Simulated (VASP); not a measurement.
# In16B (a cell with a defect) in VASP: a series of runs, part 2 of 2

VASP 6.6.1. Earlier steps stand in the parts before.

## Step 3: Single point, PBEsol

INCAR reads:

```
SYSTEM = In16B
PREC = Accurate
ENCUT = 520
EDIFF = 1E-6
ISMEAR = -1
SIGMA = 0.15
LREAL = Auto
LASPH = .True.
NELM = 80
ALGO = Normal
ISIF = 2
LWAVE = .False.
LCHARG = .False.
GGA = PS
NBANDS = 120
```

KPOINTS reads:

```
regular mesh
0
Gamma
  2 2 1
  0 0 0
```

POSCAR reads:

```
In16B
1.0
    6.4300000000      0.0000000000      0.0000000000
    0.0000000000      6.4300000000      0.0000000000
    0.0000000000      0.0000000000      9.8640000000
In B
16 1
Direct
    0.0269051322      0.0222083981      0.0300790754
    0.4831259720     -0.0036080871     -0.0080393350
   -0.0611197512      0.4892223950      0.0412814274
    0.0214618974      0.0127682737      0.4841139497
    0.3018351477      0.3623483670      0.1928629359
    0.5068118196      0.5590979782     -0.0307684509
    0.4599688958      0.0332970451      0.5041970803
    0.7519129082      0.2229082426      0.2636354420
    0.0095023328      0.4926438569      0.4615774534
    0.3000777605      0.7568584759      0.2799878345
    0.3102954899      0.2281493002      0.7682988646
    0.5119595645      0.4461741835      0.5227696675
    0.7267029549      0.6850388802      0.2697688564
    0.7725038880      0.2197822706      0.7808799676
    0.2119440124      0.7654743390      0.7062145174
    0.6746967341      0.7120995334      0.7401662612
    0.1861119751      0.7198755832     -0.0137875101
```

Potentials or basis: VASP PAW PBE potentials, release 64 (In_d, B).

Command:

```console
> cat potpaw_PBE.64/In_d/POTCAR potpaw_PBE.64/B/POTCAR > POTCAR
> mpirun -np 1 vasp_std > vasp.out
```

OUTCAR:

```text
SYSTEM = In16B
   PREC = Accurate
   ENCUT = 520
   EDIFF = 1E-6
   ISMEAR = -1
   LREAL = Auto
   LASPH = .True.
   NELM = 80
   ISIF = 2
   GGA = PS

 ion  position               nearest neighbor table
   1  0.027  0.022  0.030-  17 2.24   2 2.96   3 3.06   8 3.18  14 3.21   5 3.24  11 3.43  10 3.47
                             3 3.48   2 3.52  13 3.74  15 3.79
   2  0.483  0.996  0.992-  17 2.61   6 2.82  11 2.88   1 2.96  14 3.14   5 3.29  16 3.32  10 3.44
                             8 3.51   1 3.52   6 3.63  15 3.63  13 3.74
   3  0.939  0.489  0.041-  17 2.24   5 2.89   6 2.90  13 2.92   8 3.03   1 3.06  14 3.28   1 3.48
                            16 3.71  10 3.73   6 3.75  11 3.97
   4  0.021  0.013  0.484-   7 2.83  15 2.97   8 3.09   9 3.09  10 3.16   9 3.35  13 3.54  14 3.59
                             7 3.62  11 3.64  16 3.88
   5  0.302  0.362  0.193-  10 2.68   6 2.86   3 2.89   8 3.11   1 3.24   2 3.29   9 3.36  13 3.51
                            12 3.56   8 3.71   7 3.87  10 3.99
   6  0.507  0.559  0.969-  17 2.31  16 2.69   2 2.82   5 2.86   3 2.90  11 3.17  14 3.34  13 3.38
                            15 3.48  10 3.57   2 3.63   3 3.75   8 3.95
   7  0.460  0.033  0.504-  12 2.68   4 2.83  10 3.02  11 3.05  15 3.08   8 3.26  16 3.40  14 3.60
                             4 3.62  13 3.65  12 3.79   5 3.87
   8  0.752  0.223  0.264-  13 2.98   3 3.03   4 3.09   9 3.09   5 3.11   1 3.18   7 3.26  12 3.31
                            13 3.46   2 3.51   5 3.71   6 3.95
   9  0.010  0.493  0.462-  13 2.90   8 3.09   4 3.09  10 3.10  15 3.26  12 3.27  12 3.30   4 3.35
                             5 3.36  16 3.77  14 3.91  11 3.97
  10  0.300  0.757  0.280-   5 2.68  13 2.78  17 3.00   7 3.02   9 3.10   4 3.16  12 3.40   2 3.44
                             1 3.47   6 3.57  13 3.72   3 3.73   5 3.99
  11  0.310  0.228  0.768-   2 2.88  14 2.98   7 3.05  12 3.08  15 3.10   6 3.17   1 3.43  14 3.46
                            15 3.57   4 3.64  16 3.91   3 3.97   9 3.97
  12  0.512  0.446  0.523-   7 2.68  16 2.94  11 3.08  13 3.24   9 3.27   9 3.30   8 3.31  15 3.35
                            14 3.38  10 3.40   5 3.56   7 3.79
  13  0.727  0.685  0.270-  10 2.78   9 2.90   3 2.92   8 2.98  12 3.24   6 3.38   8 3.46   5 3.51
                             4 3.54   7 3.65  10 3.72   2 3.74   1 3.74
  14  0.773  0.220  0.781-  11 2.98   2 3.14   1 3.21  16 3.25   3 3.28   6 3.34  16 3.35  12 3.38
                            11 3.46   4 3.59   7 3.60   9 3.91
  15  0.212  0.765  0.706-  17 2.78   4 2.97  16 3.01   7 3.08  11 3.10   9 3.26  12 3.35   6 3.48
                            16 3.49  11 3.57   2 3.63   1 3.79
  16  0.675  0.712  0.740-   6 2.69  12 2.94  15 3.01  14 3.25   2 3.32  14 3.35   7 3.40  15 3.49
                             3 3.71   9 3.77   4 3.88  11 3.91
  17  0.186  0.720  0.986-   1 2.24   3 2.24   6 2.31   2 2.61  15 2.78  10 3.00

  LATTYP: Found a simple tetragonal cell.
 ALAT       =     6.4300000000
 C/A-ratio  =     1.5340590980

  Lattice vectors:

 A1 = (   6.4300000000,   0.0000000000,   0.0000000000)
 A2 = (   0.0000000000,   6.4300000000,   0.0000000000)
 A3 = (   0.0000000000,   0.0000000000,   9.8640000000)

Analysis of symmetry for initial positions (statically):
=====================================================================
 Subroutine PRICEL returns:
 Original cell was already a primitive cell.

 Routine SETGRP: Setting up the symmetry group for a
 simple tetragonal supercell.

 Subroutine GETGRP returns: Found  1 space group operations
 (whereof  1 operations were pure point group operations)
 out of a pool of 16 trial point group operations.

The static configuration has the point symmetry C_1 .

Analysis of symmetry for dynamics (positions and initial velocities):
=====================================================================
 Subroutine PRICEL returns:
 Original cell was already a primitive cell.
[... 105 lines left out ...]
   NGX,Y,Z   is equivalent  to a cutoff of  12.41, 12.41, 13.48 a.u.
   NGXF,Y,Z  is equivalent  to a cutoff of  24.82, 24.82, 26.97 a.u.
 SYSTEM =  In16B
   PREC   = accura    normal or accurate (medium, high low for compatibility)
   ISTART =      0    job   : 0-new  1-cont  2-samecut
   ICHARG =      2    charge: 1-file 2-atom 10-const
   ISPIN  =      1    spin polarized calculation?
   LNONCOLLINEAR =      F non collinear calculations
   LSORBIT =      F    spin-orbit coupling
   LASPH  =      T    aspherical Exc in radial PAW
   ENCUT  =  520.0 eV  38.22 Ry    6.18 a.u.  11.96 11.96 18.34*2*pi/ulx,y,z
   NELM   =     80;   NELMIN=  2; NELMDL= -5     # of ELM steps
   EDIFF  = 0.1E-05   stopping-criterion for ELM
   LREAL  =      T    real-space projection
   EDIFFG = 0.1E-04   stopping-criterion for IOM
   NSW    =      0    number of steps for IOM
   IBRION =     -1    ionic relax: 0-MD 1-quasi-New 2-CG
   NFREE  =      0    steps in history (QN), initial steepest desc. (CG)
   ISIF   =      2    stress and relaxation
   ISYM   =      2    0-nonsym 1-usesym 2-fastsym
   POTIM  = 0.5000    time-step for ionic-motion
   TEBEG  =    0.0;   TEEND  =   0.0 temperature during run
   PSTRESS=    0.0 pullay stress
   NELECT =     211.0000    total number of electrons
   NUPDOWN=      -1.0000    fix difference up-down
   EMIN   =  10.00;   EMAX   =-10.00  energy-range for DOS
   EFERMI =   0.00;   METHOD = LEGACY
   ISMEAR =    -1;   SIGMA  =   0.15  broadening in eV -4-tet -1-fermi 0-gaus
   EFERMI_NEDOS =   21; number of points for ismear=-14 and -15
   IALGO  =     38    algorithm
   IMIX   =      4    mixing-type and parameters
     AMIX     =   0.40;   BMIX     =  1.00
     AMIX_MAG =   1.60;   BMIX_MAG =  1.00
  volume/ion in A,a.u.               =      23.99       161.89
  Fermi-wavevector in a.u.,A,eV,Ry     =   1.314248  2.483569 23.500632  1.727248
  Thomas-Fermi vector in A             =   2.444514
   LORBIT       =      0    0 simple, 1 ext, 2 COOP (PROOUT), +10 PAW based schemes
   GGA     = PS    functional components
   LHFCALC =     F    Hartree Fock is set to
   AEXX    =    0.0000 exact exchange contribution
   IVDW    =     0    specifies the selected vdW correction
   LEPSILON=     F    determine dielectric tensor
   LRPA    =     F    only Hartree local field effects (RPA)
 non-spin polarized calculation
  energy-cutoff  :      520.00
  volume of cell :      407.83
 maximum number of plane-waves:     11000
 NGX is ok and might be reduce to    48
   NGX = 23   NGY = 23   NGZ = 37

 number of electron     211.0000016 magnetization

 Free energy of the ion-electron system (eV)
  ---------------------------------------------------
  ext. energy  EPLUGINS =         0.00000000
  ---------------------------------------------------
  free energy    TOTEN  =       -49.77644943 eV

  energy without entropy =      -49.32879504  energy(sigma->0) =      -49.55262224

 E-fermi :   8.0354     XC(G=0): -10.5828

 val. band max:        7.9328360746   @ k =   0.0000   0.0000   0.0000
 cond. band min:       8.1226346483   @ k =   0.5000   0.0000   0.0000
 fundamental gap:      0.1897985736
 Fermi energy:         8.0353613863

 k-point     1 :       0.0000    0.0000    0.0000
  band No.  band energies     occupation
      1      -7.3836      2.00000
      2      -7.3578      2.00000
      3      -7.3104      2.00000
      4      -7.2408      2.00000
      5      -7.2137      2.00000
      6      -7.1873      2.00000
[... 469 lines left out ...]
    116       9.7581      0.00002
    117       9.8251      0.00001
 [bands above 117 left out]

------------------------ aborting loop because EDIFF is reached ----------------------------------------

  FORCE on cell =-STRESS in cart. coord.  units (eV):
  Direction    XX          YY          ZZ          XY          YZ          ZX
  --------------------------------------------------------------------------------------
  -------------------------------------------------------------------------------------
  Total        9.7494785     15.8550222     15.0024059      0.4831571     -2.6441035     -1.1048880
  in kB       38.3016038     62.2877191     58.9381481      1.8981211    -10.3875715     -4.3406408
  external PRESSURE =      53.1758236 kB  Pullay stress =       0.0000000 kB

 VOLUME and BASIS-vectors are now :
 -----------------------------------------------------------------------------
  energy-cutoff  :      520.00
  volume of cell :      407.83
      direct lattice vectors                 reciprocal lattice vectors
     6.430000000  0.000000000  0.000000000     0.155520995  0.000000000  0.000000000
     0.000000000  6.430000000  0.000000000     0.000000000  0.155520995  0.000000000
     0.000000000  0.000000000  9.864000000     0.000000000  0.000000000  0.101378751

 POSITION                                       TOTAL-FORCE (eV/Angst)
 -----------------------------------------------------------------------------------
      0.17300      0.14280      0.29670        -0.689773      0.489271      0.158294
      3.10650      6.40680      9.78470         0.428090      0.275265      0.892169
      6.03700      3.14570      0.40720        -0.480950     -0.181031     -0.917570
      0.13800      0.08210      4.77530        -1.069011      0.207406     -0.223356
      1.94080      2.32990      1.90240         0.298385     -2.003266      0.086313
      3.25880      3.59500      9.56050        -0.229846     -0.934092      0.591665
[... 9 lines left out ...]
      4.33830      4.57880      7.30100         1.391955      0.871046     -1.227681
      1.19670      4.62880      9.72800         0.618787      0.057693     -0.342312
 -----------------------------------------------------------------------------------
    total drift:                                0.016279     -0.044031      0.022973

  FREE ENERGIE OF THE ION-ELECTRON SYSTEM (eV)
  ---------------------------------------------------
  free  energy   TOTEN  =       -49.7764494321 eV

  energy  without entropy=      -49.3287950400  energy(sigma->0) =      -49.55262224
```

Wall time 10 min (1 thread of Oxide Virtual Turin-like, shared host); peak memory 0.44 GiB.

Results:

* Free energy: -49.7764 eV
* Pressure: 5.3 GPa
* Largest force: 2.050 eV/Å

Forces on the atoms (eV/Å):
```
In  -0.690  0.489  0.158
In   0.428  0.275  0.892
In  -0.481 -0.181 -0.918
In  -1.069  0.207 -0.223
In   0.298 -2.003  0.086
In  -0.230 -0.934  0.592
In   1.009 -0.986 -0.292
In  -0.337 -0.911 -0.107
In   0.174 -0.215  0.795
In  -0.667  1.579  0.010
In  -1.205  0.525  0.144
In   0.262  0.929 -0.141
In   0.357  0.997 -0.224
In   0.896 -0.067  0.048
In  -0.758 -0.632  0.751
In   1.392  0.871 -1.228
B    0.619  0.058 -0.342
```

Stress tensor (GPa, compression positive):
```
 3.83  0.19 -0.43
 0.19  6.23 -1.04
-0.43 -1.04  5.89
```

Caveat: the k points lie up to 0.64 Å⁻¹ apart; the PAW data sets were made with another functional, which shifts forces and pressure a little; spin-orbit coupling is left out, which moves the levels of the heavy elements.

## Step 4: Single point, PBEsol

INCAR reads:

```
  ALGO = Normal
  EDIFF = 1E-7
  ENCUT = 520
  GGA = PS
  ISIF = 2
  ISMEAR = -1
  LASPH = T
  LCHARG = T
  LELF = T
  LREAL = Auto
  LVHAR = T
  LWAVE = F
  NBANDS = 120
  NELM = 100
  PREC = Accurate
  SIGMA = 0.15
```

KPOINTS reads:

```
k-points
0
Gamma
  2 2 1
```

POSCAR reads:

```
In16B
1.0
    6.4300000000      0.0000000000      0.0000000000
    0.0000000000      6.4300000000      0.0000000000
    0.0000000000      0.0000000000      9.8640000000
In B
16 1
Direct
   -0.0036702955      0.0260808709      0.0031326034
    0.5412597201      0.0168429238      0.0027879157
   -0.0718662519      0.5367185070      0.0138280616
   -0.0616951788      0.0237480560      0.5046127332
    0.2597356143      0.2645567652      0.1550587997
    0.5108709176      0.5222706065     -0.0183495539
    0.4952566096      0.0424572317      0.4914334955
    0.7210108865      0.1555365474      0.2448398216
    0.0685381026      0.5109331260      0.4845194647
    0.2740124417      0.7841835148      0.2384225466
    0.2532192846      0.2159564541      0.7661496350
    0.5185692068      0.4947122862      0.5660077048
    0.7424105754      0.7070295490      0.2875811030
    0.8059253499      0.1878849145      0.7805656934
    0.2154121306      0.7468584759      0.7477291160
    0.7354898911      0.7678227061      0.7369829684
    0.2294556765      0.7294245723      0.0047648013
```

Command:

```console
> cat potpaw_PBE.64/In_d/POTCAR potpaw_PBE.64/B/POTCAR > POTCAR
> mpirun -np 1 vasp_std > vasp.out
```

Run time: 10 min. Hardware: 1 thread of Oxide Virtual Turin-like, shared host; peak memory 0.44 GiB.

It converged, with:

```
Free energy   : -50.2647 eV
Pressure      : 5.2 GPa
Largest force : 2.052 eV/Å
```

Forces on the atoms (eV/Å):
```
In   0.363 -0.833  0.599
In  -0.431 -0.866 -1.113
In   0.608 -0.328  0.106
In   1.180  0.419 -0.265
In  -0.230  1.032  1.431
In  -0.342 -0.296 -0.476
In  -1.175  0.018  0.312
In   0.543  1.240  0.289
In  -0.182 -0.275 -0.389
In  -0.091 -0.647  0.741
In   0.669  0.400  0.078
In   0.086 -0.361 -0.555
In   0.033 -0.803 -0.125
In  -0.946  1.631 -0.808
In  -0.057 -0.285  0.472
In   0.068 -0.623  0.144
B   -0.095  0.578 -0.442
```

Stress tensor (GPa, compression positive):
```
4.39 0.47 0.60
0.47 3.37 0.12
0.60 0.12 7.91
```

Levels at points of the mesh, in eV from the Fermi level:
```
           k point  band 100  band 101  band 102  band 103  band 104  band 105  band 106  band 107  band 108  band 109
(0.00, 0.00, 0.00)     -1.90     -1.76     -1.56     -1.30     -1.14     -0.92     -0.43     -0.34     -0.09     -0.04
(0.50, 0.00, 0.00)     -2.38     -2.09     -1.97     -1.45     -0.79     -0.02      0.46      0.71      0.75      0.96
(0.00, 0.50, 0.00)     -2.42     -2.04     -1.62     -1.20     -1.08      0.01      0.27      0.53      0.74      0.83
(0.50, 0.50, 0.00)     -1.42     -0.87     -0.77     -0.62     -0.59      0.03      0.29      0.44      0.70      0.90
```

Caveat: the k points lie up to 0.64 Å⁻¹ apart; the PAW data sets were made with another functional, which shifts forces and pressure a little; spin-orbit coupling is left out, which moves the levels of the heavy elements.
